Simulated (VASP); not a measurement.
# K3VS4 (Pnma) in VASP: electric field gradients with LDA

Aim: the electric field gradients of K3VS4 with LDA.

Program: VASP 6.6.1. These are calculated values, not measurements. Logs are shortened: lines on timing, memory, paths and dates and some standing lists are left out, and cuts for length are marked.

## 1. The cell of the first run

It takes space group Pnma (No. 62, orthorhombic). The conventional cell has a = 9.143 Å, b = 10.590 Å, c = 9.107 Å, α = 90.00°, β = 90.00°, γ = 90.00°. V (site symmetry m) has 4 S at 2.14 to 2.15 Å within 2.8 Å. Within 4.1 Å of K (site symmetry m) lie 7 S at 3.11 to 3.75 Å and 2 K at 3.75 Å and 2 V at 3.95 to 3.98 Å. K (site symmetry 1) has 7 S at 3.15 to 3.43 Å and 3 V at 3.73 to 4.03 Å and 2 K at 3.75 to 4.04 Å within 4.1 Å. S (site symmetry 1) has 1 V at 2.14 Å within 2.8 Å. S (site symmetry m) has 1 V at 2.15 Å within 2.8 Å. S (site symmetry m) has 1 V at 2.15 Å within 2.8 Å.

## 2. Electric field gradients, LDA

File INCAR:

```
ALGO = Normal
EDIFF = 1E-8
ENCUT = 520
ISIF = 2
ISMEAR = 0
KPAR = 2
LASPH = T
LCHARG = F
LEFG = T
LREAL = Auto
LWAVE = F
NBANDS = 150
NCORE = 2
NELM = 60
PREC = Accurate
SIGMA = 0.01
```

File KPOINTS:

```
k-points
0
Gamma
  2 2 2
```

File POSCAR:

```
K3VS4
1.0
    9.1430000000      0.0000000000      0.0000000000
    0.0000000000     10.5900000000      0.0000000000
    0.0000000000      0.0000000000      9.1070000000
V K S
4 12 16
Direct
    0.7820199431      0.7500000000      0.0139972194
    0.7179800569      0.2500000000      0.5139972194
    0.2820199431      0.7500000000      0.4860027806
    0.2179800569      0.2500000000      0.9860027806
    0.8617730469      0.7500000000      0.5846335253
    0.6382269531      0.2500000000      0.0846335253
    0.3617730469      0.7500000000      0.9153664747
    0.1382269531      0.2500000000      0.4153664747
    0.0530857752      0.5465520825      0.2082802703
    0.4469142248      0.4534479175      0.7082802703
    0.5530857752      0.9534479175      0.2917197297
    0.9469142248      0.0465520825      0.7917197297
    0.9469142248      0.4534479175      0.7917197297
    0.5530857752      0.5465520825      0.2917197297
    0.4469142248      0.0465520825      0.7082802703
    0.0530857752      0.9534479175      0.2082802703
    0.3325706868      0.4168709939      0.0525744554
    0.1674293132      0.5831290061      0.5525744554
    0.8325706868      0.0831290061      0.4474255446
    0.6674293132      0.9168709939      0.9474255446
    0.6674293132      0.5831290061      0.9474255446
    0.8325706868      0.4168709939      0.4474255446
    0.1674293132      0.9168709939      0.5525744554
    0.3325706868      0.0831290061      0.0525744554
    0.8008472199      0.7500000000      0.2489887451
    0.6991527801      0.2500000000      0.7489887451
    0.3008472199      0.7500000000      0.2510112549
    0.1991527801      0.2500000000      0.7510112549
   -0.0015614056      0.7500000000      0.9208338017
    0.5015614056      0.2500000000      0.4208338017
    0.4984385944      0.7500000000      0.5791661983
    0.0015614056      0.2500000000      0.0791661983
```

Potentials or basis: VASP PAW LDA potentials, release 64 (V_sv, K_sv, S).

On the command line:

```sh
cat potpaw_LDA.64/V_sv/POTCAR potpaw_LDA.64/K_sv/POTCAR potpaw_LDA.64/S/POTCAR > POTCAR
mpirun -np 4 vasp_std > vasp.out
```

OUTCAR:

```text
EDIFF = 1E-8
   ENCUT = 520
   ISIF = 2
   ISMEAR = 0
   LASPH = T
   LREAL = Auto
   NELM = 60
   PREC = Accurate

 ion  position               nearest neighbor table
   1  0.782  0.750  0.014-  20 2.14  21 2.14  25 2.15  29 2.15
   2  0.718  0.250  0.514-  19 2.14  22 2.14  26 2.15  30 2.15
   3  0.282  0.750  0.486-  18 2.14  23 2.14  27 2.15  31 2.15
   4  0.218  0.250  0.986-  17 2.14  24 2.14  28 2.15  32 2.15
   5  0.862  0.750  0.585-  25 3.11  13 3.75  12 3.75
   6  0.638  0.250  0.085-  26 3.11  14 3.75  11 3.75
   7  0.362  0.750  0.915-  27 3.11  15 3.75  10 3.75
   8  0.138  0.250  0.415-  28 3.11  16 3.75   9 3.75
   9  0.053  0.547  0.208-  27 3.15  25 3.18  17 3.23  22 3.27   8 3.75
  10  0.447  0.453  0.708-  28 3.15  26 3.18  18 3.23  21 3.27   7 3.75
  11  0.553  0.953  0.292-  25 3.15  27 3.18  19 3.23  24 3.27   6 3.75
  12  0.947  0.047  0.792-  26 3.15  28 3.18  20 3.23  23 3.27   5 3.75
  13  0.947  0.453  0.792-  26 3.15  28 3.18  21 3.23  18 3.27   5 3.75
  14  0.553  0.547  0.292-  25 3.15  27 3.18  22 3.23  17 3.27   6 3.75
  15  0.447  0.047  0.708-  28 3.15  26 3.18  23 3.23  20 3.27   7 3.75
  16  0.053  0.953  0.208-  27 3.15  25 3.18  24 3.23  19 3.27   8 3.75
  17  0.333  0.417  0.053-   4 2.14   9 3.23  14 3.27
  18  0.167  0.583  0.553-   3 2.14  10 3.23  13 3.27
  19  0.833  0.083  0.447-   2 2.14  11 3.23  16 3.27
  20  0.667  0.917  0.947-   1 2.14  12 3.23  15 3.27
  21  0.667  0.583  0.947-   1 2.14  13 3.23  10 3.27
  22  0.833  0.417  0.447-   2 2.14  14 3.23   9 3.27
  23  0.167  0.917  0.553-   3 2.14  15 3.23  12 3.27
  24  0.333  0.083  0.053-   4 2.14  16 3.23  11 3.27
  25  0.801  0.750  0.249-   1 2.15   5 3.11  11 3.15  14 3.15   9 3.18  16 3.18
  26  0.699  0.250  0.749-   2 2.15   6 3.11  12 3.15  13 3.15  10 3.18  15 3.18
  27  0.301  0.750  0.251-   3 2.15   7 3.11   9 3.15  16 3.15  14 3.18  11 3.18
  28  0.199  0.250  0.751-   4 2.15   8 3.11  10 3.15  15 3.15  13 3.18  12 3.18
  29  0.998  0.750  0.921-   1 2.15
  30  0.502  0.250  0.421-   2 2.15
  31  0.498  0.750  0.579-   3 2.15
  32  0.002  0.250  0.079-   4 2.15

  LATTYP: Found a simple orthorhombic cell.
 ALAT       =     9.1070000000
 B/A-ratio  =     1.0039530032
 C/A-ratio  =     1.1628417701

  Lattice vectors:

 A1 = (   0.0000000000,   0.0000000000,   9.1070000000)
 A2 = (   9.1430000000,   0.0000000000,   0.0000000000)
 A3 = (   0.0000000000,  10.5900000000,   0.0000000000)

Analysis of symmetry for initial positions (statically):
[... 1376 lines left out ...]
  -------------------------------------------------------------------------------------
  Total      -13.0975058    -12.1838779    -11.3301454      0.0000000      0.0000000      0.0000000
  in kB      -23.7979290    -22.1378837    -20.5866675      0.0000000      0.0000000      0.0000000
  external PRESSURE =     -22.1741601 kB  Pullay stress =       0.0000000 kB

 VOLUME and BASIS-vectors are now :
 -----------------------------------------------------------------------------
  energy-cutoff  :      520.00
  volume of cell :      881.78
      direct lattice vectors                 reciprocal lattice vectors
     9.143000000  0.000000000  0.000000000     0.109373291  0.000000000  0.000000000
     0.000000000 10.590000000  0.000000000     0.000000000  0.094428706  0.000000000
     0.000000000  0.000000000  9.107000000     0.000000000  0.000000000  0.109805644

 POSITION                                       TOTAL-FORCE (eV/Angst)
 -----------------------------------------------------------------------------------
      7.15001      7.94250      0.12747         0.002708      0.000000      0.005460
      6.56449      2.64750      4.68097        -0.002708      0.000000      0.005460
      2.57851      7.94250      4.42603         0.002708      0.000000     -0.005460
      1.99299      2.64750      8.97953        -0.002708      0.000000     -0.005460
      7.87919      7.94250      5.32426         0.021548      0.000000     -0.022232
      5.83531      2.64750      0.77076        -0.021548      0.000000     -0.022232
[... 24 lines left out ...]
      4.55722      7.94250      5.27447        -0.148945      0.000000     -0.056444
      0.01428      2.64750      0.72097         0.148945      0.000000     -0.056444
 -----------------------------------------------------------------------------------
    total drift:                                0.000000     -0.000000     -0.000000

  FREE ENERGIE OF THE ION-ELECTRON SYSTEM (eV)
  ---------------------------------------------------
  free  energy   TOTEN  =      -166.5679954791 eV

  energy  without entropy=     -166.5679954791  energy(sigma->0) =     -166.56799548

 Electric field gradients (V/A^2)
---------------------------------------------------------------------
 ion       V_xx      V_yy      V_zz      V_xy      V_xz      V_yz
---------------------------------------------------------------------
   1       0.150    -5.600     5.450    -0.000    -1.538     0.000
   2       0.150    -5.600     5.450     0.000     1.538     0.000
   3       0.150    -5.600     5.450     0.000     1.538    -0.000
   4       0.150    -5.600     5.450    -0.000    -1.538    -0.000
   5      -9.302    16.211    -6.908    -0.000    -4.120     0.000
   6      -9.302    16.211    -6.908     0.000     4.120     0.000
[... 24 lines left out ...]
  31      -0.931    -0.670     1.601    -0.000    -3.926     0.000
  32      -0.931    -0.670     1.601    -0.000     3.926    -0.000
---------------------------------------------------------------------

 Electric field gradients after diagonalization (V/A^2)
 (convention: |V_zz| > |V_xx| > |V_yy|)
----------------------------------------------------------------------
 ion       V_xx      V_yy      V_zz     asymmetry (V_yy - V_xx)/ V_zz
----------------------------------------------------------------------
   1      -5.600    -0.264     5.864       0.910
   2      -5.600    -0.264     5.864       0.910
   3      -5.600    -0.264     5.864       0.910
   4      -5.600    -0.264     5.864       0.910
   5     -12.396    -3.815    16.211       0.529
   6     -12.396    -3.815    16.211       0.529
[... 24 lines left out ...]
  31      -3.790    -0.670     4.460       0.700
  32      -3.790    -0.670     4.460       0.700
----------------------------------------------------------------------

           NMR quadrupolar parameters

 Cq : quadrupolar parameter    Cq=e*Q*V_zz/h
 eta: asymmetry parameters     (V_yy - V_xx)/ V_zz
 Q  : nuclear electric quadrupole moment in mb (millibarn)
----------------------------------------------------------------------
 ion       Cq(MHz)       eta       Q (mb)
----------------------------------------------------------------------
   1       0.014       0.910       1.000
   2       0.014       0.910       1.000
   3       0.014       0.910       1.000
   4       0.014       0.910       1.000
   5       0.039       0.529       1.000
   6       0.039       0.529       1.000
[... 24 lines left out ...]
  31       0.011       0.700       1.000
  32       0.011       0.700       1.000
----------------------------------------------------------------------
```

OSZICAR:

```text
N       E                     dE             d eps       ncg     rms          rms(c)
DAV:   1     0.238453507920E+04    0.23845E+04   -0.12312E+05  2608   0.154E+03
DAV:   2     0.868765522647E+02   -0.22977E+04   -0.22270E+04  2852   0.451E+02
DAV:   3    -0.179159191162E+03   -0.26604E+03   -0.26301E+03  3152   0.129E+02
[... 15 lines left out ...]
DAV:  19    -0.166567998654E+03    0.96758E-05   -0.15746E-05  2584   0.158E-02    0.227E-02
DAV:  20    -0.166567995508E+03    0.31466E-05   -0.11185E-05  3048   0.102E-02    0.733E-03
DAV:  21    -0.166567995518E+03   -0.10161E-07   -0.16107E-06  3080   0.316E-03    0.355E-03
DAV:  22    -0.166567995478E+03    0.40243E-07   -0.19692E-07  2456   0.139E-03    0.105E-03
DAV:  23    -0.166567995479E+03   -0.14697E-08   -0.21997E-08  1768   0.380E-04
   1 F= -.16656800E+03 E0= -.16656800E+03  d E =-.216820E-12
```

stdout:

```text
POSCAR found type information on POSCAR V K S
 POSCAR found :  3 types and      32 ions
 scaLAPACK will be used
 LDA part: xc-table for (Slater(with rela. corr.)+CA(PZ))
 , standard interpolation
 POSCAR, INCAR and KPOINTS ok, starting setup
 FFT: planning ... GRIDC
 FFT: planning ... GRID_SOFT
 FFT: planning ... GRID
 WAVECAR not read
 entering main loop
ion   1

ion   2

ion   3

ion   4

ion   5

ion   6

ion   7

ion   8

ion   9
     0.0000394     0.1407988    -0.0285527    -0.0911661    -0.2246068     0.0992012
     0.0000543     0.1407988    -0.0285527    -0.0911661    -0.2246068     0.0992012
     0.0000748     0.1407988    -0.0285527    -0.0911661    -0.2246068     0.0992012
     0.0001030     0.1407988    -0.0285527    -0.0911661    -0.2246068     0.0992012
[... 100 lines left out ...]
     0.0000369     0.7557806    -3.2516255    -0.6390852    -1.8783066    -0.4140721
     0.0000508     0.7557811    -3.2516212    -0.6390852    -1.8783040    -0.4140722
     0.0000700     0.7557819    -3.2516139    -0.6390851    -1.8782997    -0.4140726
     0.0000964     0.7557832    -3.2516020    -0.6390850    -1.8782927    -0.4140731

ion  19
     0.0000369    -0.7275522     0.6842467    -0.4422989    -0.3686459    -0.3694018
     0.0000508    -0.7275522     0.6842467    -0.4422989    -0.3686459    -0.3694018
     0.0000700    -0.7275522     0.6842467    -0.4422989    -0.3686459    -0.3694018
     0.0000964    -0.7275522     0.6842467    -0.4422989    -0.3686459    -0.3694018

     0.0000369    -0.7557806     3.2516255    -0.6390852    -1.8783066    -0.4140721
     0.0000508    -0.7557811     3.2516212    -0.6390852    -1.8783040    -0.4140722
     0.0000700    -0.7557819     3.2516139    -0.6390851    -1.8782997    -0.4140726
     0.0000964    -0.7557832     3.2516020    -0.6390850    -1.8
```

It took 11 min on 4 MPI ranks of Intel Xeon Platinum 8488C (Sapphire Rapids), shared host; peak memory 0.56 GiB.

What came out:

```
Free energy            : -166.5680 eV
Pressure               : -2.2 GPa
Largest force          : 0.159 eV/Å
Band gap on the k mesh : 1.51 eV, direct
```

Forces on the atoms (eV/Å):
```
V    0.003  0.000  0.005
V   -0.003  0.000  0.005
V    0.003  0.000 -0.005
V   -0.003  0.000 -0.005
K    0.022  0.000 -0.022
K   -0.022  0.000 -0.022
K    0.022  0.000  0.022
K   -0.022  0.000  0.022
K    0.010  0.015  0.017
K   -0.010 -0.015  0.017
K    0.010 -0.015 -0.017
K   -0.010  0.015 -0.017
K   -0.010 -0.015 -0.017
K    0.010  0.015 -0.017
K   -0.010  0.015  0.017
K    0.010 -0.015  0.017
S   -0.050 -0.123 -0.039
S    0.050  0.123 -0.039
S   -0.050  0.123  0.039
S    0.050 -0.123  0.039
S    0.050  0.123  0.039
S   -0.050 -0.123  0.039
S    0.050 -0.123 -0.039
S   -0.050  0.123 -0.039
S   -0.015  0.000 -0.140
S    0.015  0.000 -0.140
S   -0.015  0.000  0.140
S    0.015  0.000  0.140
S   -0.149  0.000  0.056
S    0.149  0.000  0.056
S   -0.149  0.000 -0.056
S    0.149  0.000 -0.056
```

Electric field gradients, principal values (V/Å²):
| atom | least | middle | greatest (by size) |
| --- | --- | --- | --- |
| 1 V | -0.264 | -5.600 | 5.864 |
| 2 V | -0.264 | -5.600 | 5.864 |
| 3 V | -0.264 | -5.600 | 5.864 |
| 4 V | -0.264 | -5.600 | 5.864 |
| 5 K | -3.815 | -12.396 | 16.211 |
| 6 K | -3.815 | -12.396 | 16.211 |
| 7 K | -3.815 | -12.396 | 16.211 |
| 8 K | -3.815 | -12.396 | 16.211 |
| 9 K | -1.017 | -10.121 | 11.137 |
| 10 K | -1.017 | -10.121 | 11.137 |
| 11 K | -1.017 | -10.121 | 11.137 |
| 12 K | -1.017 | -10.121 | 11.137 |
| 13 K | -1.017 | -10.121 | 11.137 |
| 14 K | -1.017 | -10.121 | 11.137 |
| 15 K | -1.017 | -10.121 | 11.137 |
| 16 K | -1.017 | -10.121 | 11.137 |
| 17 S | 0.515 | 3.941 | -4.456 |
| 18 S | 0.515 | 3.941 | -4.456 |
| 19 S | 0.515 | 3.941 | -4.456 |
| 20 S | 0.515 | 3.941 | -4.456 |
| 21 S | 0.515 | 3.941 | -4.456 |
| 22 S | 0.515 | 3.941 | -4.456 |
| 23 S | 0.515 | 3.941 | -4.456 |
| 24 S | 0.515 | 3.941 | -4.456 |
| 25 S | 0.312 | 6.329 | -6.641 |
| 26 S | 0.312 | 6.329 | -6.641 |
| 27 S | 0.312 | 6.329 | -6.641 |
| 28 S | 0.312 | 6.329 | -6.641 |
| 29 S | -0.670 | -3.790 | 4.460 |
| 30 S | -0.670 | -3.790 | 4.460 |
| 31 S | -0.670 | -3.790 | 4.460 |
| 32 S | -0.670 | -3.790 | 4.460 |

Caveat: without QUAD_EFG the Cq values of the log hold for a quadrupole moment of 1 mb, not for the nuclei. A k mesh can miss the band edges.
